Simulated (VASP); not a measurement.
**MgRh: single point with PBEsol**

Crystal: MgRh.

```
Mg Rh
1.0
     3.09920    0.00000    0.00000
     0.00000    3.09920    0.00000
     0.00000    0.00000    3.09920
Mg Rh
1 1
Direct
  0.00000 0.00000 0.00000
  0.50000 0.50000 0.50000
```

- Program: VASP 6.6.1
- Task: single point
- Functional: PBEsol
- Potentials or basis: VASP PAW PBE potentials, release 64 (Mg, Rh_pv)
- Cutoff: 520 eV
- k mesh: 14 × 14 × 14
- Occupations: gaussian, width 0.1 eV
- Spin: no spin polarisation
- Dipole correction: no
- Further INCAR settings: ALGO = Fast; EDIFF = 1e-06; NBANDS = 16

* Pressure: -1.9 GPa
* Band gap on the k mesh: none (metal or under the smearing width)

Levels at points of the mesh, in eV from the Fermi level:
| k point | band 7 | band 8 | band 9 | band 10 | band 11 | band 12 |
| --- | --- | --- | --- | --- | --- | --- |
| (0.00, 0.00, 0.00) | -0.14 | -0.14 | -0.14 | 8.35 | 8.35 | 8.35 |
| (0.50, 0.00, 0.00) | -1.19 | -1.19 | 0.00 | 1.74 | 9.28 | 11.76 |
| (0.50, 0.50, 0.00) | -1.03 | 0.72 | 0.72 | 0.72 | 4.58 | 7.41 |
| (0.50, 0.50, 0.50) | 0.78 | 0.78 | 4.59 | 4.59 | 4.59 | 7.54 |

Wall time 25 s on 1 thread of Intel(R) Xeon(R) Platinum 8559C (Emerald Rapids) (shared host), peak memory 0.18 GiB.

Caveat: the PAW data sets were made with another functional, which shifts forces and pressure a little.
